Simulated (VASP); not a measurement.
The cell holds one Au (fcc) (111) slab, with vacuum along c, ions free to move until forces fall under 0.03 eV/Å, no reconstruction beyond this cell, dipole correction on.

Given:

```
CELL_PARAMETERS angstrom
      2.93824     0.00000     0.00000
     -1.46912     2.54459     0.00000
      0.00000     0.00000    29.67122
ATOMIC_POSITIONS crystal
  Au 0.33333 0.66667 0.29781
  Au 0.00000 0.00000 0.37881
  Au 0.66667 0.33333 0.45953
  Au 0.33333 0.66667 0.54047
  Au 0.00000 0.00000 0.62119
  Au 0.66667 0.33333 0.70219
```

All values below come from PBE GGA, VASP's PBE PAW potentials (set 64) (plane waves; VASP). Settings: 400 eV cut-off, 11×11×1 Γ-centred mesh, first-order Methfessel-Paxton smearing of 0.10 eV, potentials Au.

Slab and bulk use different k-meshes, so the surface energy is good to a few per cent at best. Unless said otherwise, spin-orbit coupling is left out, though it shifts the bands of the heavy elements here.

Predict its surface energy, work function, band gap (on the k-mesh).

| Item | Result |
|---|---|
| surface energy | 0.65 J/m^2 |
| work function | 5.29 eV |
| band gap (on the k-mesh) | none (metal, semimetal or under 0.01 eV) |

Measured: work function 5.33 eV (computed value off by -0.04 eV), as given by Abhirup Patra et al., Proceedings of the National Academy of Sciences (2017), arXiv:1702.08515.

The cell is a thin slab with vacuum, built from Au (fcc): (111) face.
